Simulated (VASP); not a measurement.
**Sr2TaGaO6: input slips in a band-gap run and what they do**

Aim: see how common mistakes in a band-structure run show up, on Sr2TaGaO6. The starting structure is a measured crystal structure from the Crystallography Open Database. The atoms were first relaxed with LDA in that cell, in a run that isn't shown, and the relaxed structure is the one below.

Program: VASP 6.6.1. Level of theory: Kohn-Sham DFT with plane waves and PAW; LDA. Results are calculated unless marked as measured.

### 1. The structure

The structure is tetragonal, space group I4/m (No. 87). Conventional cell: a = 5.575 Å, b = 5.575 Å, c = 7.895 Å, α = 90.00°, β = 90.00°, γ = 90.00°. Nearest to Ta lie 6 O at 1.98 Å. Nearest to Sr lie 12 O at 2.62 to 2.97 Å. Nearest to Ga lie 6 O at 1.97 to 1.99 Å. O has 1 Ta at 1.98 Å and 1 Ga at 1.99 Å and 4 Sr at 2.62 to 2.97 Å nearest. Nearest to O lie 1 Ga at 1.97 Å and 1 Ta at 1.98 Å and 4 Sr at 2.79 Å. Farther neighbours and most contacts between anions are not listed.

As a file:

```cif
data_structure
_symmetry_space_group_name_H-M 'P 1'
_symmetry_Int_Tables_number 1
_cell_length_a 5.5790
_cell_length_b 5.5790
_cell_length_c 5.5790
_cell_angle_alpha 120.042
_cell_angle_beta 120.042
_cell_angle_gamma 89.927
_cell_volume 122.71
loop_
_atom_site_label
_atom_site_type_symbol
_atom_site_fract_x
_atom_site_fract_y
_atom_site_fract_z
_atom_site_occupancy
Ta1 Ta 0.50000 0.50000 0.00000 1
Sr2 Sr 0.25000 0.75000 0.50000 1
Sr3 Sr 0.75000 0.25000 0.50000 1
Ga4 Ga 0.00000 0.00000 0.00000 1
O5 O 0.71744 0.21860 0.93603 1
O6 O 0.78140 0.71744 0.49884 1
O7 O 0.28256 0.78140 0.06397 1
O8 O 0.21860 0.28256 0.50116 1
O9 O 0.75032 0.75032 0.00000 1
O10 O 0.24968 0.24968 0.00000 1
```

### 2. Reference bands

Contents of INCAR:

```
SYSTEM = Sr2TaGaO6
PREC = Accurate
ENCUT = 460
EDIFF = 1E-06
NELM = 100
ISMEAR = 0
SIGMA = 0.03
LREAL = .FALSE.
ALGO = Normal
GGA = CA
NBANDS = 64
LASPH = .TRUE.
LORBIT = 11
LWAVE = .FALSE.
LCHARG = .FALSE.
KPAR = 16
```

Contents of POSCAR:

```
Sr2TaGaO6
1.0
   -2.7876950000      2.7876950000      3.9474500000
    2.7876950000     -2.7876950000      3.9474500000
    2.7876950000      2.7876950000     -3.9474500000
Ta Sr Ga O
1 2 1 6
Direct
    0.5000000000      0.5000000000      0.0000000000
    0.2500000000      0.7500000000      0.5000000000
    0.7500000000      0.2500000000      0.5000000000
    0.0000000000      0.0000000000      0.0000000000
    0.7174355653      0.2185967443      0.9360323096
    0.7814032557      0.7174355653      0.4988388209
    0.2825644347      0.7814032557      0.0639676904
    0.2185967443      0.2825644347      0.5011611791
    0.7503241146      0.7503241146      0.0000000000
    0.2496758854      0.2496758854      0.0000000000
```

Contents of KPOINTS:

```
Automatic mesh
0
Gamma
6 6 6
0 0 0
```

Contents of KPOINTS_OPT:

```
Line mode
8
Line-mode
Reciprocal
  0.00000000   0.00000000   0.00000000 GAMMA
  0.00000000   0.00000000   0.50000000 X

  0.00000000   0.00000000   0.50000000 X
 -0.24936026   0.24936026   0.50000000 Y

 -0.24936026   0.24936026   0.50000000 Y
 -0.37468013   0.37468013   0.37468013 S

 -0.37468013   0.37468013   0.37468013 S
  0.00000000   0.00000000   0.00000000 GAMMA

  0.00000000   0.00000000   0.00000000 GAMMA
  0.50000000   0.50000000  -0.50000000 Z

  0.50000000   0.50000000  -0.50000000 Z
  0.37468013   0.62531987  -0.37468013 S1

  0.37468013   0.62531987  -0.37468013 S1
  0.00000000   0.50000000   0.00000000 N

  0.00000000   0.50000000   0.00000000 N
  0.25000000   0.25000000   0.25000000 P

  0.25000000   0.25000000   0.25000000 P
  0.50000000   0.50000000  -0.24936026 Y1

  0.50000000   0.50000000  -0.24936026 Y1
  0.50000000   0.50000000  -0.50000000 Z

  0.00000000   0.00000000   0.50000000 X
  0.25000000   0.25000000   0.25000000 P
```

PAW data sets: Ta_pv, Sr_sv, Ga_d and O (LDA family, release 64).

Launch:

```sh
> mpirun -np 16 vasp_std
```

Log:

```text
[banner, memory and clock lines left out]
running   16 mpi-ranks, on    1 nodes
 distrk:  each k-point on    1 cores,   16 groups
 distr:  one band on    1 cores,    1 groups

 POSCAR found type information on POSCAR TaSrGaO
 POSCAR found :  4 types and      10 ions
|                                                                             |
|           W    W    AA    RRRRR   N    N  II  N    N   GGGG   !!!           |
|           W    W   A  A   R    R  NN   N  II  NN   N  G    G  !!!           |
|           W    W  A    A  R    R  N N  N  II  N N  N  G       !!!           |
|           W WW W  AAAAAA  RRRRR   N  N N  II  N  N N  G  GGG   !            |
|           WW  WW  A    A  R   R   N   NN  II  N   NN  G    G                |
|           W    W  A    A  R    R  N    N  II  N    N   GGGG   !!!           |
|                                                                             |
|     For optimal performance we recommend to set                             |
|       NCORE = 2 up to number-of-cores-per-socket                            |
|     NCORE specifies how many cores store one orbital (NPAR=cpu/NCORE).      |
|     This setting can greatly improve the performance of VASP for DFT.       |
|     The default, NCORE=1 might be grossly inefficient on modern             |
|     multi-core architectures or massively parallel machines. Do your        |
|     Unfortunately you need to use the default for GW and RPA                |
|     calculations (for HF NCORE is supported but not extensively tested      |
|     yet).                                                                   |
|                                                                             |

 LDA part: xc-table for (Slater(with rela. corr.)+CA(PZ))
 , standard interpolation
 POSCAR, INCAR and KPOINTS ok, starting setup
 FFT: planning ... GRIDC
 FFT: planning ... GRID_SOFT
 FFT: planning ... GRID
 WAVECAR not read
 entering main loop
       N       E                     dE             d eps       ncg     rms          rms(c)
DAV:   1     0.737449657293E+03    0.73745E+03   -0.35633E+04  5352   0.144E+03
DAV:   2     0.579117461340E+01   -0.73166E+03   -0.65791E+03  5080   0.444E+02
DAV:   3    -0.908255170570E+02   -0.96617E+02   -0.94533E+02  5688   0.134E+02
DAV:   4    -0.956497693602E+02   -0.48243E+01   -0.47856E+01  6376   0.285E+01
DAV:   5    -0.958026483531E+02   -0.15288E+00   -0.15268E+00  6600   0.423E+00    0.422E+01
DAV:   6    -0.841015484014E+02    0.11701E+02   -0.29569E+01  6272   0.362E+01    0.242E+01
DAV:   7    -0.837675788024E+02    0.33397E+00   -0.23676E+00  5240   0.731E+00    0.147E+01
DAV:   8    -0.836001934382E+02    0.16739E+00   -0.55870E-01  6184   0.408E+00    0.231E+00
DAV:   9    -0.835849450603E+02    0.15248E-01   -0.48745E-02  6136   0.113E+00    0.479E-01
DAV:  10    -0.835836473218E+02    0.12977E-02   -0.83310E-03  6696   0.408E-01    0.157E-01
DAV:  11    -0.835836602743E+02   -0.12953E-04   -0.70143E-04  6840   0.154E-01    0.554E-02
DAV:  12    -0.835836690903E+02   -0.88160E-05   -0.74654E-05  6400   0.417E-02    0.270E-02
DAV:  13    -0.835836652265E+02    0.38638E-05   -0.15205E-05  5672   0.198E-02    0.785E-03
DAV:  14    -0.835836649071E+02    0.31937E-06   -0.23049E-06  4824   0.806E-03
   1 F= -.83583665E+02 E0= -.83583665E+02  d E =-.212076E-35
 Start KPOINTS_OPT (optional k-point list driver)
k-point batch [1-36\88]
       N       E                     dE             ncg
DAV:   1     0.481442153372E+04   -0.44353E+05     5320
DAV:   2    -0.208558473622E+05   -0.25670E+05     4992
DAV:   3    -0.242523435812E+05   -0.33965E+04     5784
DAV:   4    -0.244311823684E+05   -0.17884E+03     6352
DAV:   5    -0.244367343893E+05   -0.55520E+01     6712
DAV:   6    -0.244368104818E+05   -0.76092E-01     6016
DAV:   7    -0.244368118545E+05   -0.13727E-02     6784
DAV:   8    -0.244368118768E+05   -0.22290E-04     5328
DAV:   9    -0.244368118771E+05   -0.31488E-06     4296
[...]
k-point batch [73-88\88]
       N       E                     dE             ncg
DAV:   1     0.401638043283E+05   -0.29918E+05     2448
DAV:   2     0.288082502607E+05   -0.11356E+05     2224
DAV:   3     0.272598452662E+05   -0.15484E+04     2584
DAV:   4     0.271719331612E+05   -0.87912E+02     2984
DAV:   5     0.271694320595E+05   -0.25011E+01     2840
DAV:   6     0.271693669584E+05   -0.65101E-01     2928
DAV:   7     0.271693661394E+05   -0.81900E-03     2848
DAV:   8     0.271693661268E+05   -0.12520E-04     2600
DAV:   9     0.271693661266E+05   -0.28632E-06     1920
```

It took 45 s on 16 MPI ranks of Intel Xeon 6975P-C (Granite Rapids), shared host; peak memory 7.9 GiB.

The logs omit lines about the potential files and the build; timing stands in the text.

From OUTCAR (step 2):

```text
ion  position               nearest neighbor table
   1  0.500  0.500  0.000-   9 1.98  10 1.98   6 1.98   8 1.98   7 1.98   5 1.98   2 3.42   3 3.42
                             2 3.42   3 3.42   2 3.42   3 3.42   2 3.42   3 3.42
   2  0.250  0.750  0.500-   6 2.62   7 2.62   5 2.62   8 2.62   9 2.79  10 2.79   9 2.79  10 2.79
                             8 2.97   5 2.97   7 2.97   6 2.97   4 3.42   4 3.42   1 3.42   1 3.42
   3  0.750  0.250  0.500-   8 2.62   5 2.62   7 2.62   6 2.62   9 2.79  10 2.79   9 2.79  10 2.79
                             6 2.97   7 2.97   5 2.97   8 2.97   1 3.42   1 3.42   4 3.42   4 3.42
   4  0.000  0.000  0.000-   9 1.97  10 1.97   5 1.99   7 1.99   8 1.99   6 1.99   3 3.42   2 3.42
                             3 3.42   2 3.42   3 3.42   2 3.42   3 3.42   2 3.42
   5  0.717  0.219  0.936-   1 1.98   4 1.99   3 2.62   2 2.62   2 2.97   3 2.97
   6  0.781  0.717  0.499-   1 1.98   4 1.99   2 2.62   3 2.62   3 2.97   2 2.97
   7  0.283  0.781  0.064-   1 1.98   4 1.99   2 2.62   3 2.62   3 2.97   2 2.97
   8  0.219  0.283  0.501-   1 1.98   4 1.99   3 2.62   2 2.62   2 2.97   3 2.97
   9  0.750  0.750  0.000-   4 1.97   1 1.98   3 2.79   2 2.79   3 2.79   2 2.79
  10  0.250  0.250  0.000-   4 1.97   1 1.98   3 2.79   2 2.79   2 2.79   3 2.79

  LATTYP: Found a body centered tetragonal cell.
 ALAT       =     5.5753900000
 C/A-ratio  =     1.4160265022

 Subroutine GETGRP returns: Found  8 space group operations
 (whereof  8 operations were pure point group operations)

The static configuration has the point symmetry C_4h.

 Found     36 irreducible k-points:

   k-points           NKPTS =     36   k-points in BZ     NKDIM =     36   number of bands    NBANDS=     64

   dimension x,y,z NGX =    40 NGY =   40 NGZ =   40
   dimension x,y,z NGXF=    80 NGYF=   80 NGZF=   80

   ENCUT  =  460.0 eV  33.81 Ry    5.81 a.u.   9.76  9.76  9.76*2*pi/ulx,y,z

   NELECT =      80.0000    total number of electrons

 k-points in reciprocal lattice and weights: Automatic mesh
   0.00000000  0.00000000  0.00000000       0.005
   0.16666667  0.00000000  0.00000000       0.037
   0.33333333  0.00000000 -0.00000000       0.037
   0.50000000  0.00000000  0.00000000       0.019
   0.16666667  0.16666667  0.00000000       0.037
   0.33333333  0.16666667 -0.00000000       0.037
  -0.16666667 -0.33333333  0.00000000       0.037
   0.50000000  0.16666667 -0.00000000       0.037
  -0.16666667  0.50000000  0.00000000       0.037
[...]
-0.33333333 -0.33333333  0.33333333       0.009
   0.50000000  0.50000000  0.50000000       0.005

 average (electrostatic) potential at core
       1 -39.5836       2 -35.1462       3 -35.1462       4 -66.2195       5 -71.4360
       6 -71.4360       7 -71.4360       8 -71.4360       9 -71.5134      10 -71.5134

 E-fermi :   3.1324

 k-point     1 :       0.0000    0.0000    0.0000
  band No.  band energies     occupation
    ...
     36       2.3899      2.00000
     37       2.3899      2.00000
     38       2.6051      2.00000
     39       2.8706      2.00000
     40       2.8706      2.00000
     41       6.8995      0.00000
     42       6.8995      0.00000
     43       6.9922      0.00000
     44       7.9693      0.00000
     45       8.2189      0.00000
    ...

 k-point     2 :       0.1667    0.0000    0.0000
  band No.  band energies     occupation
    ...
     36       2.3623      2.00000
     37       2.4022      2.00000
     38       2.5778      2.00000
     39       2.7101      2.00000
     40       2.7733      2.00000
     41       7.0140      0.00000
     42       7.0379      0.00000
     43       7.1106      0.00000
     44       8.4299      0.00000
     45       8.5549      0.00000
    ...

 k-point     3 :       0.3333    0.0000   -0.0000
  band No.  band energies     occupation
    ...
     36       2.2803      2.00000
     37       2.3761      2.00000
     38       2.4474      2.00000
     39       2.4692      2.00000
     40       2.5527      2.00000
     41       7.1679      0.00000
     42       7.2295      0.00000
     43       7.3179      0.00000
     44       9.3493      0.00000
     45       9.4209      0.00000
    ...

  Total       -5.0672530     -5.0672530     -4.0692391     -0.0000000      0.0000000      0.0000000
  in kB      -66.1631275    -66.1631275    -53.1320588     -0.0000000      0.0000000      0.0000000
  external PRESSURE =     -61.8194379 kB  Pullay stress =       0.0000000 kB

  energy-cutoff  :      460.00
  volume of cell :      122.71
      direct lattice vectors                 reciprocal lattice vectors
    -2.787695000  2.787695000  3.947450000     0.000000000  0.179359650  0.126664049
     2.787695000 -2.787695000  3.947450000     0.179359650  0.000000000  0.126664049
     2.787695000  2.787695000 -3.947450000     0.179359650  0.179359650  0.000000000

 POSITION                                       TOTAL-FORCE (eV/Angst)
 -----------------------------------------------------------------------------------
      0.00000      0.00000      3.94745         0.000000     -0.000000      0.000000
      2.78770     -0.00000      1.97372         0.000000     -0.000000     -0.000000
     -0.00000      2.78770      1.97372        -0.000000     -0.000000      0.000000
      0.00000      0.00000      0.00000         0.000000     -0.000000     -0.000000
      1.21876      3.99998      0.00000         0.000540     -0.000421      0.000000
      1.21229      1.56893      3.94745        -0.000421     -0.000540      0.000000
      1.56893     -1.21229      3.94745        -0.000540      0.000421      0.000000
      1.57541      1.21876     -0.00000         0.000421      0.000540     -0.000000
      0.00000      0.00000      5.92373        -0.000000     -0.000000     -0.004728
      0.00000      0.00000      1.97117         0.000000     -0.000000      0.004728
 -----------------------------------------------------------------------------------
    total drift:                               -0.000000     -0.000000      0.000000

  FREE ENERGIE OF THE ION-ELECTRON SYSTEM (eV)
  ---------------------------------------------------
  free  energy   TOTEN  =       -83.5836649071 eV

  energy  without entropy=      -83.5836649071  energy(sigma->0) =      -83.58366491

 total charge
# of ion       s       p       d       tot
------------------------------------------
    1        0.361   6.379   2.171   8.912
    2        2.000   5.782   0.215   7.996
    3        2.000   5.782   0.215   7.996
    4        0.651   0.741  10.273  11.666
    5        1.554   3.489   0.000   5.043
    6        1.554   3.489   0.000   5.043
    7        1.554   3.489   0.000   5.043
    8        1.554   3.489   0.000   5.043
    9        1.554   3.489   0.000   5.043
   10        1.554   3.489   0.000   5.043
--------------------------------------------------
tot         14.336  39.616  12.875  66.827

[... 3 further parts left out ...]
```

Spin-orbit coupling is off here; with elements this heavy it can split and shift levels by tenths of an eV. At this level the cell is under a tension of 6.2 GPa, so at these settings it is away from equilibrium.

The reference gap is 4.025 eV.

### 3. Bands with a hybrid's name typed into the meta-GGA tag

A slip made on purpose: a hybrid's name typed into the meta-GGA tag. Against step 2 the input has METAGGA = HSE06 and no GGA (also changed: NELM).

INCAR, as its differences from that of step 2:

```diff
@@ -4,3 +4,3 @@
 EDIFF = 1E-06
-NELM = 100
+NELM = 60
 ISMEAR = 0
@@ -9,3 +9,2 @@
 ALGO = Normal
-GGA = CA
 NBANDS = 64
@@ -16 +15,2 @@
 KPAR = 16
+METAGGA = HSE06
```

POSCAR is that of step 2.

KPOINTS is that of step 2.

KPOINTS_OPT is that of step 2.

Launch:

```sh
> mpirun -np 16 vasp_std
```

Log:

```text
[banner, memory and clock lines left out]
running   16 mpi-ranks, on    1 nodes
[...]
|                                                                             |
|           W    W    AA    RRRRR   N    N  II  N    N   GGGG   !!!           |
|           W    W   A  A   R    R  NN   N  II  NN   N  G    G  !!!           |
|           W    W  A    A  R    R  N N  N  II  N N  N  G       !!!           |
|           W WW W  AAAAAA  RRRRR   N  N N  II  N  N N  G  GGG   !            |
|           WW  WW  A    A  R   R   N   NN  II  N   NN  G    G                |
|           W    W  A    A  R    R  N    N  II  N    N   GGGG   !!!           |
|                                                                             |
|     For optimal performance we recommend to set                             |
|       NCORE = 2 up to number-of-cores-per-socket                            |
|     NCORE specifies how many cores store one orbital (NPAR=cpu/NCORE).      |
|     This setting can greatly improve the performance of VASP for DFT.       |
[...]
|     calculations (for HF NCORE is supported but not extensively tested      |
|     yet).                                                                   |
|                                                                             |

|                                                                             |
|     EEEEEEE  RRRRRR   RRRRRR   OOOOOOO  RRRRRR      ###     ###     ###     |
|     E        R     R  R     R  O     O  R     R     ###     ###     ###     |
|     E        R     R  R     R  O     O  R     R     ###     ###     ###     |
|     EEEEE    RRRRRR   RRRRRR   O     O  RRRRRR       #       #       #      |
|     E        R   R    R   R    O     O  R   R                               |
|     E        R    R   R    R   O     O  R    R      ###     ###     ###     |
|     EEEEEEE  R     R  R     R  OOOOOOO  R     R     ###     ###     ###     |
|                                                                             |
|     Error: One of the selected functionals does not exist.                  |
|                                                                             |
|       ---->  I REFUSE TO CONTINUE WITH THIS SICK JOB ... BYE!!! <----       |
|                                                                             |

1
1
1
1
1
1
1
1
1
1
1
1
1
1
1
1
```

The job ended after 7.6 s (16 MPI ranks).

VASP stopped with this message: “Error: One of the selected functionals does not exist”.

(Continued in part 2 of 2.)

[Lines on the potential files, build, host, timing and source positions are cut from VASP's logs without a mark.]

[Logs are printed without paths, hosts, clocks, repeated set-up lines and the standing remarks that a program may print on its own settings, such as how far it seeks lower states.]

[Hosts, paths, dates, database ids (printed as entryN), source tags and the programs' standing remarks are cut or masked in the printed files.]
